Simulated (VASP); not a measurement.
# LaMnIn (P-6m2) in VASP: a series of runs, part 2 of 2

VASP 6.6.1. The steps go on from the part before.

## 4. Optical spectrum, LDA+U, collinear spin, random start

File INCAR:

```
ALGO = Fast ; CSHIFT = 0.1
EDIFF = 1E-6 ; ENCUT = 520
GGA = CA ; ISIF = 2
ISMEAR = 1 ; ISPIN = 2
LASPH = T ; LCHARG = F
LDAU = T ; LDAUJ = 0 0 0
LDAUL = 3 -1 2 ; LDAUPRINT = 1
LDAUTYPE = 2 ; LDAUU = 6 0 2
LMAXMIX = 6 ; LOPTICS = T
LORBIT = 11 ; LREAL = F
LWAVE = F ; MAGMOM = 0 0 -4.28
NBANDS = 66 ; NEDOS = 1000
NELM = 100 ; PREC = Accurate
SIGMA = 0.1
```

File KPOINTS:

```
k-points
0
Gamma
  7 7 7
```

File POSCAR:

```
LaMnIn
1.0
    4.5933407550      0.0000000000      0.0000000000
   -2.2966703775      3.9779497821      0.0000000000
    0.0000000000      0.0000000000      4.0965590000
La In Mn
1 1 1
Direct
    0.0000000000      0.0000000000      0.0000000000
    0.3333333333      0.6666666667      0.5000000000
    0.6666666667      0.3333333333      0.5000000000
```

Potentials or basis: VASP PAW LDA potentials, release 64 (La, In_d, Mn_pv).

Launch:

```bash
> cat potpaw_LDA.64/La/POTCAR potpaw_LDA.64/In_d/POTCAR potpaw_LDA.64/Mn_pv/POTCAR > POTCAR
> mpirun -np 1 vasp_std > vasp.out
```

OUTCAR:

```text
EDIFF = 1E-6
   ENCUT = 520
   GGA = CA
   ISIF = 2
   ISMEAR = 1
   ISPIN = 2
   LASPH = T
   LORBIT = 11
   LREAL = F
   NELM = 100
   PREC = Accurate

 ion  position               nearest neighbor table
   1  0.000  0.000  0.000-   2 3.35   3 3.35   2 3.35   3 3.35   3 3.35   3 3.35   2 3.35   2 3.35
                             3 3.35   3 3.35   2 3.35   2 3.35
   2  0.333  0.667  0.500-   3 2.65   3 2.65   3 2.65   1 3.35   1 3.35   1 3.35   1 3.35   1 3.35
                             1 3.35
   3  0.667  0.333  0.500-   2 2.65   2 2.65   2 2.65   1 3.35   1 3.35   1 3.35   1 3.35   1 3.35
                             1 3.35

  LATTYP: Found a hexagonal cell.
 ALAT       =     4.5933407550
[... 2027 lines left out ...]
     0.98920    17.20596    17.20596    25.12145     0.00000    -0.00000     0.00000
     1.97839    -0.25784    -0.25784    -0.25888     0.00000    -0.00000     0.00000
     2.96759     0.59141     0.59141    -1.32098     0.00000    -0.00000     0.00000
     3.95679    -0.85643    -0.85643    -1.59187     0.00000    -0.00000     0.00000
     4.94598    -2.25483    -2.25483    -0.97891    -0.00000    -0.00000    -0.00000
[... 92 lines left out ...]
    96.94129     0.94890     0.94890     0.94950     0.00000     0.00000    -0.00000
    97.93048     0.95004     0.95004     0.95063     0.00000     0.00000    -0.00000

  frequency dependent IMAGINARY DIELECTRIC FUNCTION (independent particle, no local field effects) current-current
     E(ev)      X         Y         Z        XY        YZ        ZX
  --------------------------------------------------------------------------------------------------------------
     0.00000   138.20475   138.20475    71.14254     0.00000     0.00000     0.00000
     0.98920    41.55536    41.55536    32.57095     0.00000     0.00000     0.00000
     1.97839    15.47026    15.47026    17.07670     0.00000    -0.00000    -0.00000
     2.96759     9.09454     9.09454    11.04513    -0.00000     0.00000    -0.00000
     3.95679     8.84071     8.84071     7.10960     0.00000     0.00000    -0.00000
     4.94598     5.71073     5.71073     3.93149     0.00000    -0.00000     0.00000
[... 92 lines left out ...]
    96.94129     0.00001     0.00001     0.00001     0.00000     0.00000    -0.00000
    97.93048     0.00001     0.00001     0.00001     0.00000     0.00000    -0.00000

  frequency dependent      REAL DIELECTRIC FUNCTION (independent particle, no local field effects) current-current
     E(ev)        X           Y           Z          XY          YZ          ZX
  --------------------------------------------------------------------------------------------------------------
     0.00000    51.30936    51.30936    34.53172    -0.00000     0.00000     0.00000
     0.98920    10.05287    10.05287    19.43109    -0.00000     0.00000    -0.00000
     1.97839    -1.62057    -1.62057    -1.88518    -0.00000    -0.00000     0.00000
     2.96759     0.07294     0.07294    -2.04193     0.00000    -0.00000    -0.00000
     3.95679    -1.24271    -1.24271    -1.94181    -0.00000     0.00000     0.00000
     4.94598    -2.45720    -2.45720    -1.12659    -0.00000     0.00000    -0.00000
[... 92 lines left out ...]
    96.94129     0.94899     0.94899     0.94953     0.00000    -0.00000     0.00000
    97.93048     0.95013     0.95013     0.95066     0.00000    -0.00000     0.00000

 total charge

# of ion       s       p       d       f       tot
--------------------------------------------------
    1        2.048   5.625   0.807   0.037   8.518
    2        0.946   0.920   9.819   0.000  11.685
    3        0.365   6.207   4.948   0.000  11.520
--------------------------------------------------
tot          3.359  12.753  15.574   0.037  31.723

 magnetization (x)

# of ion       s       p       d       f       tot
--------------------------------------------------
    1        0.004   0.006   0.190   0.001   0.202
    2        0.009   0.106  -0.011   0.000   0.103
    3       -0.039  -0.016  -3.802   0.000  -3.857
--------------------------------------------------
tot         -0.026   0.096  -3.623   0.001  -3.552
```

OSZICAR:

```text
N       E                     dE             d eps       ncg     rms          rms(c)
DAV:   1     0.393379507766E+03    0.39338E+03   -0.12973E+04 11926   0.820E+02
DAV:   2     0.409944030423E+02   -0.35239E+03   -0.30549E+03  8528   0.234E+02
DAV:   3    -0.154788320068E+02   -0.56473E+02   -0.53877E+02  9124   0.862E+01
[... 12 lines left out ...]
RMM:  16    -0.170867392114E+02   -0.38990E-05   -0.41309E-05 15038   0.144E-02    0.163E-02
RMM:  17    -0.170867421348E+02   -0.29235E-05   -0.20747E-05 14645   0.104E-02    0.406E-03
RMM:  18    -0.170867434081E+02   -0.12733E-05   -0.12044E-05 13343   0.734E-03    0.353E-03
RMM:  19    -0.170867440598E+02   -0.65165E-06   -0.60315E-06 12547   0.544E-03
   1 F= -.17086744E+02 E0= -.17086372E+02  d E =-.111702E-02  mag=    -3.3940
 imaginary and real dielectric function
```

stdout:

```text
POSCAR found type information on POSCAR LaInMn
 POSCAR found :  3 types and       3 ions
 scaLAPACK will be used
 LDA part: xc-table for (Slater(with rela. corr.)+CA(PZ))
 , standard interpolation
 POSCAR, INCAR and KPOINTS ok, starting setup
 FFT: planning ... GRIDC
 FFT: planning ... GRID_SOFT
 FFT: planning ... GRID
 WAVECAR not read
 entering main loop
WARNING in EDDRMM: call to ZHEGV failed, returncode =   8  4     45
WARNING in EDDRMM: call to ZHEGV failed, returncode =   8  4     56
WARNING in EDDRMM: call to ZHEGV failed, returncode =   6  3     46
WARNING in EDDRMM: call to ZHEGV failed, returncode =   8  4     46
WARNING in EDDRMM: call to ZHEGV failed, returncode =   6  3     45
WARNING in EDDRMM: call to ZHEGV failed, returncode =   8  4     44
WARNING in EDDRMM: call to ZHEGV failed, returncode =   6  3     43
WARNING in EDDRMM: call to ZHEGV failed, returncode =   8  4     44
WARNING in EDDRMM: call to ZHEGV failed, returncode =   8  4     46
 optical routines
 imaginary and real dielectric function
 recalculating local potential from charge density
 direction            1
 direction            2
 direction            3
```

It took 16 min on 1 thread of Intel Xeon Platinum 8175M at 2.50GHz (Skylake/Cascade Lake), shared host; peak memory 0.56 GiB.

Results:

| Property | Result |
| --- | --- |
| Free energy | -17.0867 eV |
| Pressure | 1.4 GPa |
| Band gap on the k mesh | none (metal or under the smearing width) |
| Net moment | -3.39 μB per cell |
| Site moments | La +0.20; In +0.10; Mn -3.86 μB |
| Valence electrons inside the program's atomic spheres | La 8.52; In 11.69; Mn 11.52 |

Levels at points of the mesh, in eV from the Fermi level:
Spin up:
```csv
k point,band 14,band 15,band 16,band 17,band 18,band 19,band 20,band 21
"(0.00, 0.00, 0.00)",-1.15,-1.14,-1.14,0.90,0.90,1.07,1.07,1.20
```
Spin down:
```tsv
k point	band 18	band 19	band 20	band 21	band 22	band 23
(0.00, 0.00, 0.00)	-3.30	-0.20	-0.20	0.39	2.02	2.53
```

Dielectric function (mean over the directions given):
| energy (eV) | real part | imaginary part |
| --- | --- | --- |
| 0.30 | 51.30 | 24.80 |
| 0.79 | 22.05 | 31.89 |
| 1.29 | 2.92 | 27.06 |
| 1.78 | -0.17 | 19.22 |
| 2.28 | -0.31 | 13.61 |
| 2.77 | -0.28 | 10.83 |
| 3.26 | 0.61 | 8.30 |
| 3.76 | -0.65 | 9.65 |
| 4.25 | -1.63 | 7.71 |
| 4.75 | -2.21 | 6.10 |
| 5.34 | -0.78 | 4.05 |
| 5.84 | -0.13 | 4.32 |
| 6.33 | -0.35 | 5.70 |
| 6.83 | -2.08 | 5.03 |
| 7.32 | -2.50 | 3.50 |
| 7.81 | -1.95 | 2.74 |
| 8.31 | -1.57 | 1.88 |
| 8.80 | -1.26 | 1.93 |
| 9.30 | -1.06 | 1.48 |
| 9.79 | -1.05 | 1.05 |
| 10.39 | -0.64 | 0.87 |
| 10.88 | -0.44 | 0.66 |
| 11.38 | -0.17 | 0.52 |
| 11.87 | 0.07 | 0.40 |
| 12.37 | 0.30 | 0.41 |
| 12.86 | 0.41 | 0.40 |
| 13.35 | 0.59 | 0.39 |
| 13.85 | 0.83 | 0.43 |
| 14.34 | 0.79 | 0.48 |
| 14.84 | 0.95 | 0.49 |
| 15.43 | 1.05 | 0.44 |
| 15.93 | 1.34 | 0.40 |
| 16.42 | 1.82 | 1.06 |
| 16.92 | 1.38 | 1.30 |
| 17.41 | 0.96 | 1.50 |
| 17.90 | 0.83 | 1.01 |
| 18.40 | 0.85 | 1.25 |
| 18.89 | 0.95 | 1.01 |
| 19.39 | 1.36 | 1.18 |
| 19.98 | 0.30 | 2.00 |

Eigenvalues of the final occupation matrices:
```
    site  spin  trace                         eigenvalues
site 1 f     1   0.02  0.00 0.00 0.00 0.00 0.00 0.00 0.00
site 1 f     2   0.02  0.00 0.00 0.00 0.00 0.00 0.00 0.00
site 3 d     1   0.58            0.08 0.08 0.13 0.13 0.16
site 3 d     2   4.39            0.87 0.87 0.88 0.88 0.88
```

Caveat: spectra need much finer meshes, so this one isn't converged; independent-particle spectra lack excitons; the intraband (Drude) part of a metal's response may be missing; the U is typed as a test and isn't derived for this compound. The state reached can hang on the start; a lower one may exist.

## 5. For comparison

An earlier run on the cell as given: functional PBE; potentials or basis VASP PAW PBE potentials, release 64 (La, In_d, Mn_pv); cutoff 520 eV; k mesh 7 × 7 × 7; occupations fermi-dirac, width 0.05 eV; collinear spin, ferromagnetic start; starting moments [0.0, 0.0, 4.0] μB.

- Pressure: 4.9 GPa
- Band gap on the k mesh: none (metal or under the smearing width)
- Net moment: 3.17 μB per cell
- Site moments: La -0.17; In -0.10; Mn +3.58 μB
- Valence electrons inside the program's atomic spheres: La 8.52; In 11.66; Mn 11.52

## 6. The runs side by side

| task | level | potentials or basis | spin | U | cell | k mesh | cutoff (eV) | smearing | supercell matrix | other keys | gap on the mesh (eV) | pressure (GPa) | moment (μB) |
| --- | --- | --- | --- | --- | --- | --- | --- | --- | --- | --- | --- | --- | --- |
| single point | RPBE+D3+U | VASP PAW PBE potentials, release 64 (La, In_d, Mn_pv) | collinear, ferrimagnetic start | La f U = 8 eV, Mn d U = 8 eV | volume scaled by 0.88 | 7 × 7 × 4 | 520 | tetrahedron | [1, 0, 0, 0, 1, 0, 0, 0, 2] | - | none | 27.5 | 0.00 |
| band structure | RPBE | VASP PAW PBE potentials, release 54 (La, In, Mn) | collinear, ferromagnetic start | - | atoms moved at random, drawn with an rms of 0.05 Å | 7 × 7 × 7 | 500 | gaussian 0.1 eV | - | k = 7 × 7 × 7 | - | - | 3.13 |
| optical spectrum | LDA+U | VASP PAW LDA potentials, release 64 (La, In_d, Mn_pv) | collinear, random start | La f U = 6 eV, Mn d U = 2 eV | as given | 7 × 7 × 7 | 520 | methfessel-paxton 0.1 eV | - | - | none | 1.4 | 3.39 |
| single point | PBE | VASP PAW PBE potentials, release 64 (La, In_d, Mn_pv) | collinear, ferromagnetic start | - | as given | 7 × 7 × 7 | 520 | fermi-dirac 0.05 eV | - | - | none | 4.9 | 3.17 |

Caveats: the PAW data sets were made with another functional, which shifts forces and pressure a little (some runs); the U is typed as a test and isn't derived for this compound (some runs); pairwise dispersion overbinds metals, which lowers pressure and volume (some runs); tetrahedron occupations give inexact forces and stress in metals (some runs); spin-orbit coupling is left out, which moves the levels of the heavy elements (some runs); spectra need much finer meshes, so this one isn't converged (some runs); independent-particle spectra lack excitons (some runs).

Total energies depend on the potentials used, so only differences within one code and one set of settings carry meaning.
